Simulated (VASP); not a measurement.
# K2NiF4: cell size against the level of theory, part 3 of 3

Aim: relax K2NiF4 at several levels and hold each cell against experiment. The start is a cell from a database of measured crystal structures.

VASP 6.6.1, plane waves and PAW; the level of theory is named at each step.

Still holding for the runs below: The cell holds one magnetic atom, so no antiferromagnetic order fits into it. The valence top and the conduction bottom belong to opposite spins.

So far. Step 3 (Relaxation with LDA): It ends at 13.80 Å³/atom, -8.3 % from the start, with 0.05 GPa left. The conventional cell has a = 3.903 and c = 12.688 Å. Step 4 (Relaxation with PBE): It ends at 15.76 Å³/atom, +4.7 % from the start, with 0.02 GPa left. The conventional cell has a = 4.084 and c = 13.229 Å.

## Step 5: Relaxation with r2SCAN

This step: r2SCAN, spin-polarised from a ferromagnetic start (one magnetic atom a cell); plane waves and PAW (K_sv, Ni, F) (VASP 6.6.1).

r2SCAN adds the kinetic-energy density, costs more than a GGA and is run with LASPH.

Contents of INCAR:

```
SYSTEM = K2NiF4
PREC = Accurate
ENCUT = 560
EDIFF = 1E-06
NELM = 100
ISMEAR = -1
SIGMA = 0.05
LREAL = .FALSE.
ALGO = Normal
METAGGA = R2SCAN
LASPH = .TRUE.
NBANDS = 39
ISPIN = 2
MAGMOM = 0 0 1 0 0 0 0
LMAXMIX = 4
LORBIT = 11
LWAVE = .FALSE.
LCHARG = .FALSE.
KPAR = 2
IBRION = 2
NSW = 60
ISIF = 3
EDIFFG = -0.01
```

Contents of POSCAR:

```
K2NiF4
1.0
    0.0000000000     -4.0130000000      0.0000000000
   -4.0130000000      0.0000000000      0.0000000000
    2.0065000000     -2.0065000000     -6.5440000000
K Ni F
2 1 4
Direct
    0.3537700000      0.6462300000      0.2924600000
    0.6462300000      0.3537700000      0.7075400000
    0.0000000000      0.0000000000      0.0000000000
    0.5000000000      0.0000000000      0.0000000000
    0.0000000000      0.5000000000      0.0000000000
    0.1533100000      0.8466900000      0.6933800000
    0.8466900000      0.1533100000      0.3066200000
```

Contents of KPOINTS:

```
Automatic mesh
0
Gamma
6 6 6
0 0 0
```

The projector-augmented-wave data sets are K_sv, Ni and F (PBE family, release 64).

Run with:

```bash
$ mpirun -np 2 vasp_std
```

The program printed:

```text
[banner, memory and clock lines left out]
running    2 mpi-ranks, on    1 nodes
[...]
[... a notice as in an earlier step ...]

 LDA part: xc-table for (None), standard interpolation
 POSCAR, INCAR and KPOINTS ok, starting setup
[...]
entering main loop
       N       E                     dE             d eps       ncg     rms          rms(c)
DAV:   1     0.594877057280E+03    0.59488E+03   -0.29073E+04  4680   0.158E+03
DAV:   2    -0.364559801154E+01   -0.59852E+03   -0.56420E+03  4975   0.453E+02
DAV:   3    -0.697449856041E+02   -0.66099E+02   -0.65250E+02  5771   0.158E+02
DAV:   4    -0.738100941327E+02   -0.40651E+01   -0.40390E+01  8032   0.288E+01
[...]
DAV:  15    -0.554507218461E+02   -0.12357E-04   -0.21095E-05  6164   0.320E-02    0.861E-03
DAV:  16    -0.554507203530E+02    0.14930E-05   -0.39942E-06  6272   0.177E-02    0.288E-03
DAV:  17    -0.554507196995E+02    0.65359E-06   -0.76956E-07  4098   0.672E-03
   1 F= -.55450720E+02 E0= -.55450720E+02  d E =-.554507E+02  mag=     2.0000
[... from here on, the cycles between the ionic steps are left out ...]
   2 F= -.55453346E+02 E0= -.55453346E+02  d E =-.262624E-02  mag=     2.0000
   3 F= -.55453432E+02 E0= -.55453432E+02  d E =-.271236E-02  mag=     2.0000
   4 F= -.55453837E+02 E0= -.55453837E+02  d E =-.404688E-03  mag=     2.0000
   5 F= -.55453960E+02 E0= -.55453960E+02  d E =-.528102E-03  mag=     2.0000
   6 F= -.55454041E+02 E0= -.55454041E+02  d E =-.809523E-04  mag=     2.0000
 trial-energy change:   -0.000081  1 .order   -0.000084   -0.000105   -0.000062
 step:   3.0824(harm=  3.0824)  dis= 0.00290  next Energy=   -55.454089 (dE=-0.129E-03)
 reached required accuracy - stopping structural energy minimisation
```

The job ended after 41 min (2 MPI ranks of AMD EPYC 7R43, shared host; peak memory 0.81 GiB; 81 min of CPU time).

From OUTCAR (step 5):

```text
  Total        0.0280375      0.0280375     -0.0509169      0.0000000     -0.0000000     -0.0000000
  in kB        0.4309812      0.4309812     -0.7826727      0.0000000     -0.0000000     -0.0000000
  external PRESSURE =       0.0264299 kB  Pullay stress =       0.0000000 kB

 POSITION                                       TOTAL-FORCE (eV/Angst)
 -----------------------------------------------------------------------------------
     -1.99912     -1.99912     -1.89589        -0.000000      0.000000      0.005437
      0.00000     -3.99824     -4.62423         0.000000     -0.000000     -0.005437
     -1.99912     -1.99912     -6.52011         0.000000     -0.000000      0.000000
     -1.99912     -3.99824     -6.52011         0.000000     -0.000000      0.000000
      0.00000     -1.99912     -6.52011         0.000000     -0.000000      0.000000
     -1.99912     -1.99912     -4.51421         0.000000     -0.000000     -0.006216
      0.00000     -3.99824     -2.00591        -0.000000      0.000000      0.006216
 -----------------------------------------------------------------------------------
    total drift:                                0.000000     -0.000000     -0.000000

  FREE ENERGIE OF THE ION-ELECTRON SYSTEM (eV)
  ---------------------------------------------------
  free  energy   TOTEN  =       -55.4540411125 eV

  energy  without entropy=      -55.4540411125  energy(sigma->0) =      -55.45404111

 magnetization (x)
# of ion       s       p       d       tot
------------------------------------------
    1        0.000   0.000   0.000   0.000
    2        0.000   0.000   0.000   0.000
    3        0.010   0.009   1.758   1.777
    4        0.006   0.056   0.000   0.062
    5        0.006   0.056   0.000   0.062
    6        0.002   0.039   0.000   0.042
    7        0.002   0.039   0.000   0.042
--------------------------------------------------
tot          0.027   0.200   1.758   1.985

[... 2 parts as in an earlier step ...]

[... 2 further parts left out ...]
[key lines of the parts left out:]
E-fermi :   1.3324
```

Step by step:

```
step  energy less that of the first step (eV)  largest force (eV/Å)  pressure (GPa)  volume (Å³)
   1                                   0.0000                0.0780           -0.65       105.39
   2                                  -0.0026                0.0494           -0.06       104.46
   3                                  -0.0027                0.0572            0.05       104.28
   4                                  -0.0031                0.0280            0.03       104.26
   5                                  -0.0032                0.0100            0.00       104.23
   6                                  -0.0033                0.0062            0.00       104.23
```

```
conventional cell, symmetrised  before   after  change
                         a (Å)   4.013   3.998  -0.4 %
                         b (Å)   4.013   3.998  -0.4 %
                         c (Å)  13.088  13.040  -0.4 %
              volume (Å³/atom)   15.06   14.89  -1.1 %
```

The atoms that moved most (Å, as changes of fractional coordinates times the final cell):

```csv
atom,dx,dy,dz,length
K1,0.000,0.000,0.011,0.011
K2,0.000,0.000,-0.011,0.011
F7,0.000,0.000,-0.007,0.007
F6,0.000,0.000,0.007,0.007
```

Final coordinates:

```cif
data_structure
_symmetry_space_group_name_H-M 'P 1'
_symmetry_Int_Tables_number 1
_cell_length_a 3.9982
_cell_length_b 3.9982
_cell_length_c 7.1067
_cell_angle_alpha 106.338
_cell_angle_beta 73.662
_cell_angle_gamma 90.000
_cell_volume 104.23
loop_
_atom_site_label
_atom_site_type_symbol
_atom_site_fract_x
_atom_site_fract_y
_atom_site_fract_z
_atom_site_occupancy
K1 K 0.35461 0.64539 0.29077 1
K2 K 0.64539 0.35461 0.70923 1
Ni3 Ni 0.00000 0.00000 0.00000 1
F4 F 0.50000 0.00000 0.00000 1
F5 F 0.00000 0.50000 0.00000 1
F6 F 0.15382 0.84618 0.69235 1
F7 F 0.84618 0.15382 0.30765 1
```

It ends at 14.89 Å³/atom, -1.1 % from the start, with 0.00 GPa left. The conventional cell has a = 3.998 and c = 13.040 Å.

## Step 6: Relaxation with PBEsol + D3(BJ)

This step: PBEsol with D3(BJ), spin-polarised from a ferromagnetic start (one magnetic atom a cell); plane waves and PAW (K_sv, Ni, F) (VASP 6.6.1).

A dispersion term adds the long-range attraction that semilocal functionals lack. D3 with Becke-Johnson damping keeps a finite attraction at short range.

Changes to INCAR since step 5:

```diff
@@ -9,4 +9,4 @@
 ALGO = Normal
-METAGGA = R2SCAN
-LASPH = .TRUE.
+GGA = PS
+IVDW = 12
 NBANDS = 39
@@ -14,2 +14,3 @@
 MAGMOM = 0 0 1 0 0 0 0
+LASPH = .TRUE.
 LMAXMIX = 4
```

POSCAR is that of step 5.

KPOINTS is that of step 5.

Run with:

```bash
$ mpirun -np 2 vasp_std
```

The program printed:

```text
[banner, memory and clock lines left out]
running    2 mpi-ranks, on    1 nodes
[...]
[... a notice as in an earlier step ...]

 LDA part: xc-table for (Slater+PW92), standard interpolation
 POSCAR, INCAR and KPOINTS ok, starting setup
[...]
entering main loop
       N       E                     dE             d eps       ncg     rms          rms(c)
[... 17 cycles as in an earlier step ...]
   1 F= -.33475709E+02 E0= -.33475579E+02  d E =-.334757E+02  mag=     1.9996
[... from here on, the cycles between the ionic steps are left out ...]
   2 F= -.33506250E+02 E0= -.33506091E+02  d E =-.305410E-01  mag=     1.9993
   3 F= -.33506707E+02 E0= -.33506540E+02  d E =-.309976E-01  mag=     1.9992
   4 F= -.33509955E+02 E0= -.33509781E+02  d E =-.324846E-02  mag=     1.9990
   5 F= -.33511233E+02 E0= -.33511046E+02  d E =-.452598E-02  mag=     1.9988
   6 F= -.33511262E+02 E0= -.33511076E+02  d E =-.455535E-02  mag=     1.9989
   7 F= -.33511780E+02 E0= -.33511604E+02  d E =-.518322E-03  mag=     1.9990
   8 F= -.33512019E+02 E0= -.33511853E+02  d E =-.757284E-03  mag=     1.9991
   9 F= -.33512026E+02 E0= -.33511859E+02  d E =-.763662E-03  mag=     1.9991
[...]
reached required accuracy - stopping structural energy minimisation
```

Run time: 19 min. Hardware: 2 MPI ranks; peak memory 0.78 GiB; 38 min of CPU time.

Parts of OUTCAR (step 6):

```text
 Edisp (eV)   -1.01091

 Edisp (eV)   -1.01097

  Total      -0.02484    -0.02484    -0.03788     0.00000     0.00000     0.00000
  in kB      -0.39429    -0.39429    -0.60128     0.00000     0.00000     0.00000
  external pressure =       -0.46 kB  Pullay stress =        0.00 kB

 POSITION                                       TOTAL-FORCE (eV/Angst)
 -----------------------------------------------------------------------------------
     -1.98279     -1.98279     -1.86623        -0.000000      0.000000      0.006691
      0.00000     -3.96557     -4.55258         0.000000     -0.000000     -0.006691
      0.00000     -0.00000     -0.00000         0.000000     -0.000000      0.000000
      0.00000     -1.98279     -0.00000        -0.000000      0.000000      0.000000
     -1.98279     -0.00000     -0.00000        -0.000000      0.000000      0.000000
     -1.98279     -1.98279     -4.42654        -0.000000      0.000000     -0.009297
      0.00000     -3.96557     -1.99227         0.000000     -0.000000      0.009297
 -----------------------------------------------------------------------------------
    total drift:                                0.000000     -0.000000     -0.000000

  FREE ENERGIE OF THE ION-ELECTRON SYSTEM (eV)
  ---------------------------------------------------
  free  energy   TOTEN  =       -33.5120257875 eV

  energy  without entropy=      -33.5116914506  energy(sigma->0) =      -33.51185862

 magnetization (x)
# of ion       s       p       d       tot
------------------------------------------
    1        0.000   0.000   0.000   0.001
    2        0.000   0.000   0.000   0.001
    3        0.010   0.010   1.677   1.696
    4        0.007   0.073   0.000   0.080
    5        0.007   0.073   0.000   0.080
    6        0.003   0.054   0.000   0.056
    7        0.003   0.054   0.000   0.056
--------------------------------------------------
tot          0.029   0.264   1.677   1.969

[... 2 parts as in an earlier step ...]

[... 2 further parts left out ...]
[key lines of the parts left out:]
E-fermi :   1.4147
```

Spin moment in the PAW sphere by atom:

```
atom  spin moment in the PAW sphere (μB)
  K1                                0.00
  K2                                0.00
 Ni3                                1.70
  F4                                0.08
  F5                                0.08
  F6                                0.06
  F7                                0.06
```

It ends at 14.42 Å³/atom, -4.2 % from the start, with -0.05 GPa left. The conventional cell has a = 3.966 and c = 12.838 Å. Against plain PBEsol, the dispersion term moves a by -0.9 % and c by -1.1 %.

## Step 7: The cells as a table

This step: relaxed cells at several levels; plane waves and PAW (VASP 6.6.1).

Derived from the runs above.

Lengths are those of the conventional cell; cost is the wall time of each run, as given at its step, times its ranks, without the set-up around it. Results by level, by row:

```
          level  volume (Å³/atom)  change from the start (%)  a (Å)  c (Å)  largest site moment (μB)  cost (core minutes)
         PBEsol             14.84                       -1.4  4.001  12.98                     1.698                 24.3
            LDA              13.8                       -8.3  3.903  12.69                     1.568                 30.1
            PBE             15.76                        4.7  4.084  13.23                     1.714                 40.5
         r2SCAN             14.89                       -1.1  3.998  13.04                     1.777                 81.4
PBEsol + D3(BJ)             14.42                       -4.2  3.966  12.84                     1.696                 37.8
```

## Step 8: Summary of results

```yaml
volume_pbesol: 14.84 Å³/atom
volume_lda: 13.80 Å³/atom
volume_pbe: 15.76 Å³/atom
volume_r2scan: 14.89 Å³/atom
volume_pbesol_d3_bj: 14.42 Å³/atom
```

For K2NiF4 the levels give volumes between 13.80 Å³/atom (LDA) and 15.76 Å³/atom (PBE), a spread of 14.2 %, while the cost of the finished runs spans a factor of 3.3. Against the volume of the start, a cell from experiment, r2SCAN comes nearest (-1.1 %) and LDA lies farthest (-8.3 %); thermal expansion is in that cell alone. Within 2 % of it: PBEsol and r2SCAN. The costs hold the number of ionic steps as well as the price of the functional. Against the listed lengths the levels give a from -2.7 % to +1.8 % and c from -3.1 % to +1.1 %. Adding D3(BJ) to PBEsol changes the volume by -2.8 % (a by -0.9 % and c by -1.1 %). Within 0.02 Å all end in space group I4/mmm; the runs can't lower the symmetry of the start. Only the typed magnetic starts were tried, so the magnetic ground state may differ and with it the other results. Each is a single relaxation on the plane waves of the start cell, so larger changes of volume carry a basis-set error that was not tested here. Zero-point and thermal expansion are not included.

[Lines on the potential files, build, host, timing and source positions are cut from VASP's logs without a mark.]

[Logs are printed without paths, hosts, clocks, repeated set-up lines and the standing remarks that a program may print on its own settings, such as how far it seeks lower states.]

[Hosts, paths, dates, database ids (printed as entryN), source tags and the programs' standing remarks are cut or masked in the printed files.]

[A measured line is paired with the nearest computed mode of its activity, which favours agreement.]

[In band tables of VASP the shares of atoms and orbitals are scaled to a sum of 1 inside the atoms' spheres.]
